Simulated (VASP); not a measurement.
# BiBrO (P4/nmm) in VASP: a series of runs, part 2 of 2

VASP 6.6.1.

## 4. Relaxation of cell and atoms, PBEsol

This run uses another cell than the first one, of 20.64 Å³/atom.

INCAR reads:

```
SYSTEM = BiBrO
PREC     = Accurate       ! precision mode
ENCUT    = 600            ! plane-wave cutoff, eV
EDIFF    = 1E-6           ! SCF threshold, eV
ISMEAR   = 0              ! smearing method
SIGMA    = 0.02           ! smearing width, eV
LREAL    = .FALSE.        ! projectors in reciprocal space
LASPH    = .TRUE.         ! aspherical terms in the spheres
NELM     = 100            ! most SCF steps
ALGO     = Normal         ! electronic algorithm
ISIF     = 3              ! what is computed and relaxed
LWAVE    = .FALSE.        ! write WAVECAR
LCHARG   = .FALSE.        ! write CHGCAR
GGA      = PS             ! functional
IBRION   = 2              ! ionic algorithm
NSW      = 100            ! ionic steps
EDIFFG   = -0.005         ! ionic threshold
```

KPOINTS reads:

```
Automatic mesh
0
G
  8 8 4
  0 0 0
```

POSCAR reads:

```
BiBrO
1.0
    3.9160000000      0.0000000000      0.0000000000
    0.0000000000      3.9160000000      0.0000000000
    0.0000000000      0.0000000000      8.0770000000
Bi Br O
2 2 2
Direct
    0.0000000000      0.5000000000      0.1540000000
    0.5000000000      0.0000000000      0.8460000000
    0.0000000000      0.5000000000      0.6530000000
    0.5000000000      0.0000000000      0.3470000000
    0.0000000000      0.0000000000      0.0000000000
    0.5000000000      0.5000000000      0.0000000000
```

Potentials or basis: VASP PAW PBE potentials, release 64 (Bi_d, Br, O).

Started as:

```console
cat potpaw_PBE.64/Bi_d/POTCAR potpaw_PBE.64/Br/POTCAR potpaw_PBE.64/O/POTCAR > POTCAR
mpirun -np 1 vasp_std > vasp.out
```

OUTCAR:

```text
SYSTEM = BiBrO
   PREC = Accurate
   ENCUT = 600
   EDIFF = 1E-6
   ISMEAR = 0
   LREAL = .FALSE.
   LASPH = .TRUE.
   NELM = 100
   ISIF = 3
   GGA = PS
   IBRION = 2
   NSW = 100
   EDIFFG = -0.005

 ion  position               nearest neighbor table
   1  0.000  0.500  0.154-   5 2.32   6 2.32   5 2.32   6 2.32   4 3.18   4 3.18   4 3.18   4 3.18
                             2 3.72   2 3.72   2 3.72   2 3.72
   2  0.500  0.000  0.846-   5 2.32   6 2.32   6 2.32   5 2.32   3 3.18   3 3.18   3 3.18   3 3.18
                             1 3.72   1 3.72   1 3.72   1 3.72
   3  0.000  0.500  0.653-   2 3.18   2 3.18   2 3.18   2 3.18
   4  0.500  0.000  0.347-   1 3.18   1 3.18   1 3.18   1 3.18
   5  0.000  0.000  0.000-   1 2.32   2 2.32   1 2.32   2 2.32
   6  0.500  0.500  0.000-   1 2.32   2 2.32   2 2.32   1 2.32

  LATTYP: Found a simple tetragonal cell.
 ALAT       =     3.9160000000
 C/A-ratio  =     2.0625638407

  Lattice vectors:

 A1 = (   3.9160000000,   0.0000000000,   0.0000000000)
 A2 = (   0.0000000000,   3.9160000000,   0.0000000000)
 A3 = (   0.0000000000,   0.0000000000,   8.0770000000)

Analysis of symmetry for initial positions (statically):
=====================================================================
 Subroutine PRICEL returns:
 Original cell was already a primitive cell.

 Routine SETGRP: Setting up the symmetry group for a
 simple tetragonal supercell.

 Subroutine GETGRP returns: Found 16 space group operations
 (whereof  8 operations were pure point group operations)
 out of a pool of 16 trial point group operations.

The static configuration has the point symmetry D_2d.
 The point group associated with its full space group is D_4h.

Analysis of symmetry for dynamics (positions and initial velocities):
=====================================================================
 Subroutine PRICEL returns:
 Original cell was already a primitive cell.

 Routine SETGRP: Setting up the symmetry group for a
 simple tetragonal supercell.

 Subroutine GETGRP returns: Found 16 space group operations
 (whereof  8 operations were pure point group operations)
 out of a pool of 16 trial point group operations.

The dynamic configuration has the point symmetry D_2d.
 The point group associated with its full space group is D_4h.

 Subroutine INISYM returns: Found 16 space group operations
 (whereof  8 operations are pure point group operations),
 and found     1 'primitive' translations

----------------------------------------------------------------------------------------

                                     Primitive cell

  volume of cell :     123.8612

  direct lattice vectors                    reciprocal lattice vectors
     3.916000000  0.000000000  0.000000000     0.255362615  0.000000000  0.000000000
     0.000000000  3.916000000  0.000000000     0.000000000  0.255362615  0.000000000
     0.000000000  0.000000000  8.077000000     0.000000000  0.000000000  0.123808345

  length of vectors
     3.916000000  3.916000000  8.077000000     0.255362615  0.255362615  0.123808345

  position of ions in fractional coordinates (direct lattice)
     0.000000000  0.500000000  0.154000000
     0.500000000  0.000000000  0.846000000
     0.000000000  0.500000000  0.653000000
     0.500000000  0.000000000  0.347000000
[... 77 lines left out ...]
   ISPIN  =      1    spin polarized calculation?
   LNONCOLLINEAR =      F non collinear calculations
   LSORBIT =      F    spin-orbit coupling
   LASPH  =      T    aspherical Exc in radial PAW
   ENCUT  =  600.0 eV  44.10 Ry    6.64 a.u.   7.82  7.82 16.13*2*pi/ulx,y,z
   NELM   =    100;   NELMIN=  2; NELMDL= -5     # of ELM steps
   EDIFF  = 0.1E-05   stopping-criterion for ELM
   LREAL  =      F    real-space projection
   EDIFFG = -.5E-02   stopping-criterion for IOM
   NSW    =    100    number of steps for IOM
   IBRION =      2    ionic relax: 0-MD 1-quasi-New 2-CG
   NFREE  =      1    steps in history (QN), initial steepest desc. (CG)
   ISIF   =      3    stress and relaxation
   ISYM   =      2    0-nonsym 1-usesym 2-fastsym
   POTIM  = 0.5000    time-step for ionic-motion
   TEBEG  =    0.0;   TEEND  =   0.0 temperature during run
   PSTRESS=    0.0 pullay stress
   NELECT =      56.0000    total number of electrons
   NUPDOWN=      -1.0000    fix difference up-down
   EMIN   =  10.00;   EMAX   =-10.00  energy-range for DOS
   EFERMI =   0.00;   METHOD = LEGACY
   ISMEAR =     0;   SIGMA  =   0.02  broadening in eV -4-tet -1-fermi 0-gaus
   EFERMI_NEDOS =   21; number of points for ismear=-14 and -15
   IALGO  =     38    algorithm
   IMIX   =      4    mixing-type and parameters
     AMIX     =   0.40;   BMIX     =  1.00
     AMIX_MAG =   1.60;   BMIX_MAG =  1.00
  volume/ion in A,a.u.               =      20.64       139.31
  Fermi-wavevector in a.u.,A,eV,Ry     =   1.256490  2.374422 21.480429  1.578767
  Thomas-Fermi vector in A             =   2.390195
   LORBIT       =      0    0 simple, 1 ext, 2 COOP (PROOUT), +10 PAW based schemes
   GGA     = PS    functional components
   LHFCALC =     F    Hartree Fock is set to
   AEXX    =    0.0000 exact exchange contribution
   IVDW    =     0    specifies the selected vdW correction
   LEPSILON=     F    determine dielectric tensor
   LRPA    =     F    only Hartree local field effects (RPA)
 conjugate gradient relaxation of ions
 non-spin polarized calculation
 Gauss-broadening in eV      SIGMA  =   0.02
  energy-cutoff  :      600.00
  volume of cell :      123.86
 maximum number of plane-waves:      4160
 NGX is ok and might be reduce to    32
   NGX = 15   NGY = 15   NGZ = 33

--------------------------------------- Ionic step        1  -------------------------------------------

 number of electron      55.9999990 magnetization

 Free energy of the ion-electron system (eV)
  ---------------------------------------------------
  ext. energy  EPLUGINS =         0.00000000
  ---------------------------------------------------
  free energy    TOTEN  =       -29.79260120 eV

  energy without entropy =      -29.79260120  energy(sigma->0) =      -29.79260120

------------------------ aborting loop because EDIFF is reached ----------------------------------------

  FORCE on cell =-STRESS in cart. coord.  units (eV):
  Direction    XX          YY          ZZ          XY          YZ          ZX
  --------------------------------------------------------------------------------------
  -------------------------------------------------------------------------------------
  Total       -0.0332991     -0.0332991      0.2002568      0.0000000     -0.0000000      0.0000000
  in kB       -0.4307330     -0.4307330      2.5903739      0.0000000     -0.0000000      0.0000000
  external PRESSURE =       0.5763026 kB  Pullay stress =       0.0000000 kB
[... 101 lines left out ...]
  FREE ENERGIE OF THE ION-ELECTRON SYSTEM (eV)
  ---------------------------------------------------
  free  energy   TOTEN  =       -29.7960825699 eV

  energy  without entropy=      -29.7960825699  energy(sigma->0) =      -29.79608257

[... ionic steps 4 to 15 ...]

--------------------------------------- Ionic step       16  -------------------------------------------

 number of electron      55.9999991 magnetization

------------------------ aborting loop because EDIFF is reached ----------------------------------------
[... 75 lines left out ...]
--------------------------------------- Ionic step       18  -------------------------------------------

 number of electron      55.9999991 magnetization

 Free energy of the ion-electron system (eV)
  ---------------------------------------------------
  ext. energy  EPLUGINS =         0.00000000
  ---------------------------------------------------
  free energy    TOTEN  =       -29.80022396 eV

  energy without entropy =      -29.80022396  energy(sigma->0) =      -29.80022396

 E-fermi :   4.0967     XC(G=0): -10.1493

 val. band max:        3.9600852618   @ k =   0.3750   0.0000   0.5000
 cond. band min:       6.0728996053   @ k =   0.0000   0.0000   0.5000
 fundamental gap:      2.1128143436
 Fermi energy:         4.0966521631

 k-point     1 :       0.0000    0.0000    0.0000
  band No.  band energies     occupation
      1     -18.1550      2.00000
      2     -17.9629      2.00000
      3     -17.9629      2.00000
      4     -17.9554      2.00000
      5     -17.9498      2.00000
      6     -17.9223      2.00000
[... 853 lines left out ...]
     32       8.8428      0.00000
     33       9.7737      0.00000

 [... further k-points ...]

------------------------ aborting loop because EDIFF is reached ----------------------------------------

  FORCE on cell =-STRESS in cart. coord.  units (eV):
  Direction    XX          YY          ZZ          XY          YZ          ZX
  --------------------------------------------------------------------------------------
  -------------------------------------------------------------------------------------
  Total        0.0085842      0.0085842      0.0013183      0.0000000      0.0000000      0.0000000
  in kB        0.1093698      0.1093698      0.0167969      0.0000000      0.0000000      0.0000000
  external PRESSURE =       0.0785122 kB  Pullay stress =       0.0000000 kB
[... 21 lines left out ...]
  FREE ENERGIE OF THE ION-ELECTRON SYSTEM (eV)
  ---------------------------------------------------
  free  energy   TOTEN  =       -29.8002239567 eV

  energy  without entropy=      -29.8002239567  energy(sigma->0) =      -29.80022396

 reached required accuracy - stopping structural energy minimisation
```

Run time: 19 min. Hardware: 1 thread of Intel Xeon 6975P-C (Granite Rapids), shared host; peak memory 0.41 GiB.

What came out:

* Free energy: -29.8002 eV
* Relaxed volume: 20.96 Å³/atom
* Relaxed cell: a = 3.907 Å, b = 3.907 Å, c = 8.236 Å, α = 90.00°, β = 90.00°, γ = 90.00°
* Space group after relaxing (to 0.1 Å): P4/nmm (No. 129)
* Energy gained by relaxing: 1.3 meV/atom
* Ionic steps: 18
* Pressure after relaxing: 0.0 GPa
* Band gap on the k mesh: 2.11 eV (least direct gap 2.33 eV)

Step by step:
```
step  energy change (eV)  largest force (eV/Å)  pressure (GPa)  volume (Å³)
   1              0.0000                0.2034            0.06       123.86
   2             -0.0034                0.0891           -0.23       123.99
   3             -0.0035                0.0827           -0.28       124.01
   4             -0.0043                0.0365            0.21       123.40
   5             -0.0043                0.0452            0.16       123.51
   6             -0.0043                0.0477            0.11       123.54
   7             -0.0047                0.0388            0.11       123.66
   8             -0.0055                0.0199            0.02       124.01
   9             -0.0056                0.0177            0.03       124.15
  10             -0.0061                0.0185           -0.03       124.43
  11             -0.0072                0.0193           -0.11       125.25
  12             -0.0069                0.0320           -0.24       126.88
  13             -0.0075                0.0180           -0.16       125.85
  14             -0.0073                0.0503            0.24       125.61
  15             -0.0076                0.0126            0.00       125.76
  16             -0.0076                0.0129            0.00       125.76
  17             -0.0076                0.0074            0.00       125.76
  18             -0.0076                0.0019            0.01       125.75
```

Final structure:
```cif
data_structure
_symmetry_space_group_name_H-M 'P 1'
_symmetry_Int_Tables_number 1
_cell_length_a 3.9074
_cell_length_b 3.9074
_cell_length_c 8.2362
_cell_angle_alpha 90.000
_cell_angle_beta 90.000
_cell_angle_gamma 90.000
_cell_volume 125.75
loop_
_atom_site_label
_atom_site_type_symbol
_atom_site_fract_x
_atom_site_fract_y
_atom_site_fract_z
_atom_site_occupancy
Bi1 Bi 0.00000 0.50000 0.15247 1
Bi2 Bi 0.50000 0.00000 0.84753 1
Br1 Br 0.00000 0.50000 0.66053 1
Br2 Br 0.50000 0.00000 0.33947 1
O1 O 0.00000 0.00000 0.00000 1
O2 O 0.50000 0.50000 0.00000 1
```

Caveat: the PAW data sets were made with another functional, which shifts forces and pressure a little; spin-orbit coupling is left out, which moves the levels of the heavy elements. A k mesh can miss the band edges.
